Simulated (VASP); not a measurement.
MnGe, 8 atoms in the cell. The structure is cubic, space group P2_13 (No. 198). The conventional cell has a = 4.725 Å, b = 4.725 Å, c = 4.725 Å, α = 90.00°, β = 90.00°, γ = 90.00°. Around Ge (site symmetry 3) lie 7 Mn at 2.41 to 2.65 Å. Mn (site symmetry 3) is surrounded by 7 Ge at 2.41 to 2.65 Å. The cell is a database's computed one.

```yaml
Program: VASP 6.6.1
Task: single point
Functional: PBE
Potentials_or_basis: VASP PAW PBE potentials, release 64 (Ge_d, Mn_pv)
Cutoff: 520 eV
k_mesh: 6 × 6 × 6
Occupations: fermi-dirac, width 0.05 eV
Spin: collinear spin, ferromagnetic start
Starting_moments: "[0.0, 0.0, 0.0, 0.0, 5.5, 5.5, 5.5, 5.5] μB"
Further_INCAR_settings: ALGO = Normal; EDIFF = 1e-06; NBANDS = 68
```

Potentials or basis: VASP PAW PBE potentials, release 64 (Ge_d, Mn_pv).

Command:

```console
$ cat potpaw_PBE.64/Ge_d/POTCAR potpaw_PBE.64/Mn_pv/POTCAR > POTCAR
$ mpirun -np 1 vasp_std > vasp.out
```

Hardware: 1 thread of Intel(R) Xeon(R) Platinum 8259CL CPU @ 2.50GHz (Skylake/Cascade Lake), with other jobs on the host.

Q: Estimate the wall time of this run.

A: Wall time 5.9 min on 1 thread of Intel(R) Xeon(R) Platinum 8259CL CPU @ 2.50GHz (Skylake/Cascade Lake), with other jobs on the host, peak memory 0.39 GiB. Counts: scf iterations 15, k points 24.
